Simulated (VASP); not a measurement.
# Si18CN23 (a cell with a defect) in VASP: notebook, part 5 of 5

VASP 6.6.1. The steps go on from the part before.

### 6 Electric field gradients, PBE

Input file INCAR:

```
SYSTEM = Si18AsN23
  PREC = Accurate
  ENCUT = 520
  EDIFF = 1E-8
  ISMEAR = -1
  SIGMA = 0.01
  LREAL = Auto
  LASPH = .True.
  NELM = 100
  ALGO = Fast
  ISIF = 2
  LWAVE = .False.
  LCHARG = .False.
  GGA = PE
  LEFG = .True.
  NBANDS = 123
```

Input file KPOINTS:

```
Automatic mesh
0
Gamma
  3 3 2
  0 0 0
```

Input file POSCAR:

```
Si18AsN23
1.0
    7.6044000000      0.0000000000      0.0000000000
   -3.8022000000      6.5856035805      0.0000000000
    0.0000000000      0.0000000000      8.7189000000
Si N As
18 23 1
Direct
    0.7684770000      0.1745570000      0.0833333333
    0.7684770000      0.1745570000      0.4166666667
    0.7684770000      0.1745570000      0.7500000000
    0.5939200000      0.7684770000      0.2500000000
    0.5939200000      0.7684770000      0.5833333333
    0.5939200000      0.7684770000      0.9166666667
    0.8254430000      0.5939200000      0.0833333333
    0.8254430000      0.5939200000      0.4166666667
    0.8254430000      0.5939200000      0.7500000000
    0.2315230000      0.8254430000      0.2500000000
    0.2315230000      0.8254430000      0.5833333333
    0.2315230000      0.8254430000      0.9166666667
    0.4060800000      0.2315230000      0.0833333333
    0.4060800000      0.2315230000      0.4166666667
    0.4060800000      0.2315230000      0.7500000000
    0.1745570000      0.4060800000      0.2500000000
    0.1745570000      0.4060800000      0.5833333333
    0.1745570000      0.4060800000      0.9166666667
    0.0305000000      0.3302400000      0.0833333333
    0.0305000000      0.3302400000      0.4166666667
    0.0305000000      0.3302400000      0.7500000000
    0.7002600000      0.0305000000      0.2500000000
    0.7002600000      0.0305000000      0.5833333333
    0.7002600000      0.0305000000      0.9166666667
    0.6697600000      0.7002600000      0.0833333333
    0.6697600000      0.7002600000      0.4166666667
    0.6697600000      0.7002600000      0.7500000000
    0.9695000000      0.6697600000      0.2500000000
    0.9695000000      0.6697600000      0.5833333333
    0.9695000000      0.6697600000      0.9166666667
    0.2997400000      0.9695000000      0.0833333333
    0.2997400000      0.9695000000      0.4166666667
    0.2997400000      0.9695000000      0.7500000000
    0.3302400000      0.2997400000      0.2500000000
    0.3302400000      0.2997400000      0.5833333333
    0.3302400000      0.2997400000      0.9166666667
    0.6666666667      0.3333333333      0.4166666667
    0.6666666667      0.3333333333      0.7500000000
    0.3333333333      0.6666666667      0.2500000000
    0.3333333333      0.6666666667      0.5833333333
    0.3333333333      0.6666666667      0.9166666667
    0.6666666667      0.3333333333      0.0833333333
```

Potentials or basis: VASP PAW PBE potentials, release 64 (Si, N, As).

Started as:

```console
cat potpaw_PBE.64/Si/POTCAR potpaw_PBE.64/N/POTCAR potpaw_PBE.64/As/POTCAR > POTCAR
mpirun -np 1 vasp_std > vasp.out
```

OUTCAR:

```text
SYSTEM = Si18AsN23
   PREC = Accurate
   ENCUT = 520
   EDIFF = 1E-8
   ISMEAR = -1
   LREAL = Auto
   LASPH = .True.
   NELM = 100
   ISIF = 2
   GGA = PE

 ion  position               nearest neighbor table
   1  0.768  0.175  0.083-  42 1.73  24 1.74  22 1.74  19 1.74   3 2.91   2 2.91   7 3.00  13 3.00
                             6 3.05  18 3.05   4 3.05  16 3.05
   2  0.768  0.175  0.417-  37 1.73  23 1.74  22 1.74  20 1.74   3 2.91   1 2.91   8 3.00  14 3.00
                             5 3.05  17 3.05   4 3.05  16 3.05
   3  0.768  0.175  0.750-  38 1.73  24 1.74  23 1.74  21 1.74   1 2.91   2 2.91   9 3.00  15 3.00
                             5 3.05   6 3.05  17 3.05  18 3.05
   4  0.594  0.768  0.250-  39 1.73  26 1.74  25 1.74  22 1.74   5 2.91   6 2.91  16 3.00  10 3.00
                             1 3.05   2 3.05   7 3.05   8 3.05
   5  0.594  0.768  0.583-  40 1.73  26 1.74  27 1.74  23 1.74   4 2.91   6 2.91  17 3.00  11 3.00
                             2 3.05   8 3.05   3 3.05   9 3.05
   6  0.594  0.768  0.917-  41 1.73  25 1.74  27 1.74  24 1.74   4 2.91   5 2.91  18 3.00  12 3.00
                             1 3.05   7 3.05   3 3.05   9 3.05
   7  0.825  0.594  0.083-  42 1.73  30 1.74  28 1.74  25 1.74   9 2.91   8 2.91   1 3.00  13 3.00
                            12 3.05   6 3.05  10 3.05   4 3.05
   8  0.825  0.594  0.417-  37 1.73  29 1.74  28 1.74  26 1.74   9 2.91   7 2.91   2 3.00  14 3.00
                            11 3.05   5 3.05  10 3.05   4 3.05
[... 1042 lines left out ...]
 ion       V_xx      V_yy      V_zz      V_xy      V_xz      V_yz
---------------------------------------------------------------------
   1     -33.963     4.314    29.649    61.459     0.000     0.000
   2      -0.066     4.365    -4.299     6.727    -0.358    -0.181
   3      -0.066     4.365    -4.299     6.727     0.358     0.181
   4      -2.494     6.362    -3.869    -5.943     0.062    -0.349
   5      -3.263     7.251    -3.988    -5.609    -0.000    -0.000
   6      -2.494     6.362    -3.869    -5.943    -0.062     0.349
[... 34 lines left out ...]
  41      23.233    23.233   -46.466     0.001     0.000     0.000
  42     -77.192   -77.191   154.383     0.000     0.000     0.000
---------------------------------------------------------------------

 Electric field gradients after diagonalization (V/A^2)
 (convention: |V_zz| > |V_xx| > |V_yy|)
----------------------------------------------------------------------
 ion       V_xx      V_yy      V_zz     asymmetry (V_yy - V_xx)/ V_zz
----------------------------------------------------------------------
   1      49.546    29.649   -79.195       0.251
   2      -4.983    -4.258     9.242       0.078
   3      -4.983    -4.258     9.242       0.078
   4      -5.483    -3.871     9.354       0.172
   5      -5.694    -3.988     9.682       0.176
   6      -5.483    -3.871     9.354       0.172
[... 34 lines left out ...]
  41      23.234    23.232   -46.466       0.000
  42     -77.192   -77.191   154.383       0.000
----------------------------------------------------------------------

           NMR quadrupolar parameters

 Cq : quadrupolar parameter    Cq=e*Q*V_zz/h
 eta: asymmetry parameters     (V_yy - V_xx)/ V_zz
 Q  : nuclear electric quadrupole moment in mb (millibarn)
----------------------------------------------------------------------
 ion       Cq(MHz)       eta       Q (mb)
----------------------------------------------------------------------
   1      -0.191       0.251       1.000
   2       0.022       0.078       1.000
   3       0.022       0.078       1.000
   4       0.023       0.172       1.000
   5       0.023       0.176       1.000
   6       0.023       0.172       1.000
[... 34 lines left out ...]
  41      -0.112       0.000       1.000
  42       0.373       0.000       1.000
----------------------------------------------------------------------
```

OSZICAR:

```text
N       E                     dE             d eps       ncg     rms          rms(c)
DAV:   1     0.955778840414E+03    0.95578E+03   -0.95760E+04  1492   0.145E+03
DAV:   2    -0.287406288298E+03   -0.12432E+04   -0.11972E+04  1854   0.305E+02
[... 15 lines left out ...]
RMM:  18    -0.322241840387E+03   -0.80929E-06   -0.57920E-06  1919   0.630E-03    0.548E-03
RMM:  19    -0.322241839903E+03    0.48423E-06   -0.30321E-06  1800   0.453E-03    0.248E-03
RMM:  20    -0.322241839946E+03   -0.42550E-07   -0.38054E-07  1815   0.242E-03    0.638E-04
RMM:  21    -0.322241839964E+03   -0.18961E-07   -0.14178E-07  1791   0.948E-04    0.736E-04
RMM:  22    -0.322241839919E+03    0.45620E-07   -0.30724E-08  1359   0.497E-04    0.501E-04
RMM:  23    -0.322241839919E+03   -0.65120E-09   -0.75805E-09  1215   0.226E-04
   1 F= -.32224184E+03 E0= -.32224184E+03  d E =-.254157E-11
```

Wall time 11 min (1 thread of Intel Xeon 6975P-C (Granite Rapids), shared host); peak memory 0.66 GiB.

What came out:

```
Free energy            : -322.2418 eV
Pressure               : 21.7 GPa
Largest force          : 21.332 eV/Å
Band gap on the k mesh : 3.76 eV, indirect (least direct gap 3.82 eV)
```

Forces on the atoms (eV/Å):
```
Si   17.024 -12.855   0.000
Si    0.114  -0.106   0.076
Si    0.114  -0.106  -0.076
Si   -0.015   0.029  -0.028
Si   -0.020  -0.035   0.000
Si   -0.015   0.029   0.028
Si    2.621  21.170   0.000
Si    0.035   0.152   0.076
Si    0.035   0.152  -0.076
Si   -0.018  -0.027  -0.028
Si    0.040   0.000   0.000
Si   -0.018  -0.027   0.028
Si  -19.644  -8.316   0.000
Si   -0.149  -0.046   0.076
Si   -0.149  -0.046  -0.076
Si    0.033  -0.002  -0.028
Si   -0.020   0.035   0.000
Si    0.033  -0.002   0.028
N     0.649   0.020   0.000
N    -0.087  -0.052   0.033
N    -0.087  -0.052  -0.033
N     0.305  -0.548   0.316
N     0.010  -0.009   0.000
N     0.305  -0.548  -0.316
N    -0.342   0.553   0.000
N     0.088  -0.050   0.033
N     0.088  -0.050  -0.033
N     0.322   0.538   0.316
N     0.003   0.013   0.000
N     0.322   0.538  -0.316
N    -0.308  -0.572   0.000
N    -0.001   0.101   0.033
N    -0.001   0.101  -0.033
N    -0.627   0.010   0.316
N    -0.013  -0.004   0.000
N    -0.627   0.010  -0.316
N     0.000   0.000   0.247
N     0.000   0.000  -0.247
N     0.000   0.000   0.015
N     0.000   0.000   0.000
N     0.000   0.000  -0.015
As    0.000   0.000   0.000
```

Stress tensor (GPa, compression positive):
```
28.79  0.00  0.00
 0.00 28.79  0.00
 0.00  0.00  7.49
```

Electric field gradients, principal values (V/Å²):
```
 atom      Vxx      Vyy      Vzz
 1 Si   29.649   49.546  -79.195
 2 Si   -4.258   -4.983    9.242
 3 Si   -4.258   -4.983    9.242
 4 Si   -3.871   -5.483    9.354
 5 Si   -3.988   -5.694    9.682
 6 Si   -3.871   -5.483    9.354
 7 Si   29.649   49.546  -79.195
 8 Si   -4.258   -4.983    9.242
 9 Si   -4.258   -4.983    9.242
10 Si   -3.871   -5.483    9.354
11 Si   -3.988   -5.694    9.681
12 Si   -3.871   -5.483    9.354
13 Si   29.649   49.546  -79.195
14 Si   -4.258   -4.983    9.242
15 Si   -4.258   -4.983    9.242
16 Si   -3.871   -5.483    9.354
17 Si   -3.988   -5.694    9.682
18 Si   -3.871   -5.483    9.354
 19 N   18.544   26.383  -44.927
 20 N   21.122   25.250  -46.373
 21 N   21.122   25.252  -46.373
 22 N   18.615   25.509  -44.124
 23 N   21.316   25.334  -46.650
 24 N   18.615   25.508  -44.123
 25 N   18.545   26.382  -44.927
 26 N   21.122   25.250  -46.372
 27 N   21.122   25.251  -46.373
 28 N   18.614   25.509  -44.124
 29 N   21.316   25.334  -46.650
 30 N   18.615   25.508  -44.123
 31 N   18.545   26.382  -44.927
 32 N   21.122   25.250  -46.372
 33 N   21.122   25.251  -46.373
 34 N   18.615   25.509  -44.124
 35 N   21.316   25.334  -46.650
 36 N   18.615   25.508  -44.123
 37 N   23.518   23.519  -47.037
 38 N   23.517   23.518  -47.035
 39 N   23.231   23.233  -46.464
 40 N   23.190   23.191  -46.381
 41 N   23.232   23.234  -46.466
42 As  -77.191  -77.192  154.383
```

Caveat: so large a pressure means that the cell lies far from this level's equilibrium, or that cutoff or potentials fall short.

### 7 Summary

| potentials or basis | cell | gap on the mesh (eV) | pressure (GPa) | largest force (eV/Å) |
| --- | --- | --- | --- | --- |
| VASP PAW PBE potentials, release 64 (Hf_pv, Si, N) | Pm, 10.4 Å³/atom | 4.27 | 17.1 | 12.76 |
| VASP PAW PBE potentials, release 64 (Zr_sv, Si, N) | Pm, 10.4 Å³/atom | 4.24 | 17.3 | 12.97 |
| VASP PAW PBE potentials, release 64 (Si, N, As) | P-6, 10.4 Å³/atom | 3.76 | 21.7 | 21.33 |

Alike in all rows: task electric field gradients; level PBE; no spin polarisation; k mesh 3 × 3 × 2; cutoff (eV) 520; smearing fermi-dirac 0.01 eV.

Caveats: so large a pressure means that the cell lies far from this level's equilibrium, or that cutoff or potentials fall short; spin-orbit coupling is left out, which moves the levels of the heavy elements (some runs).

Absolute energies hang on the potentials; compare differences alone.
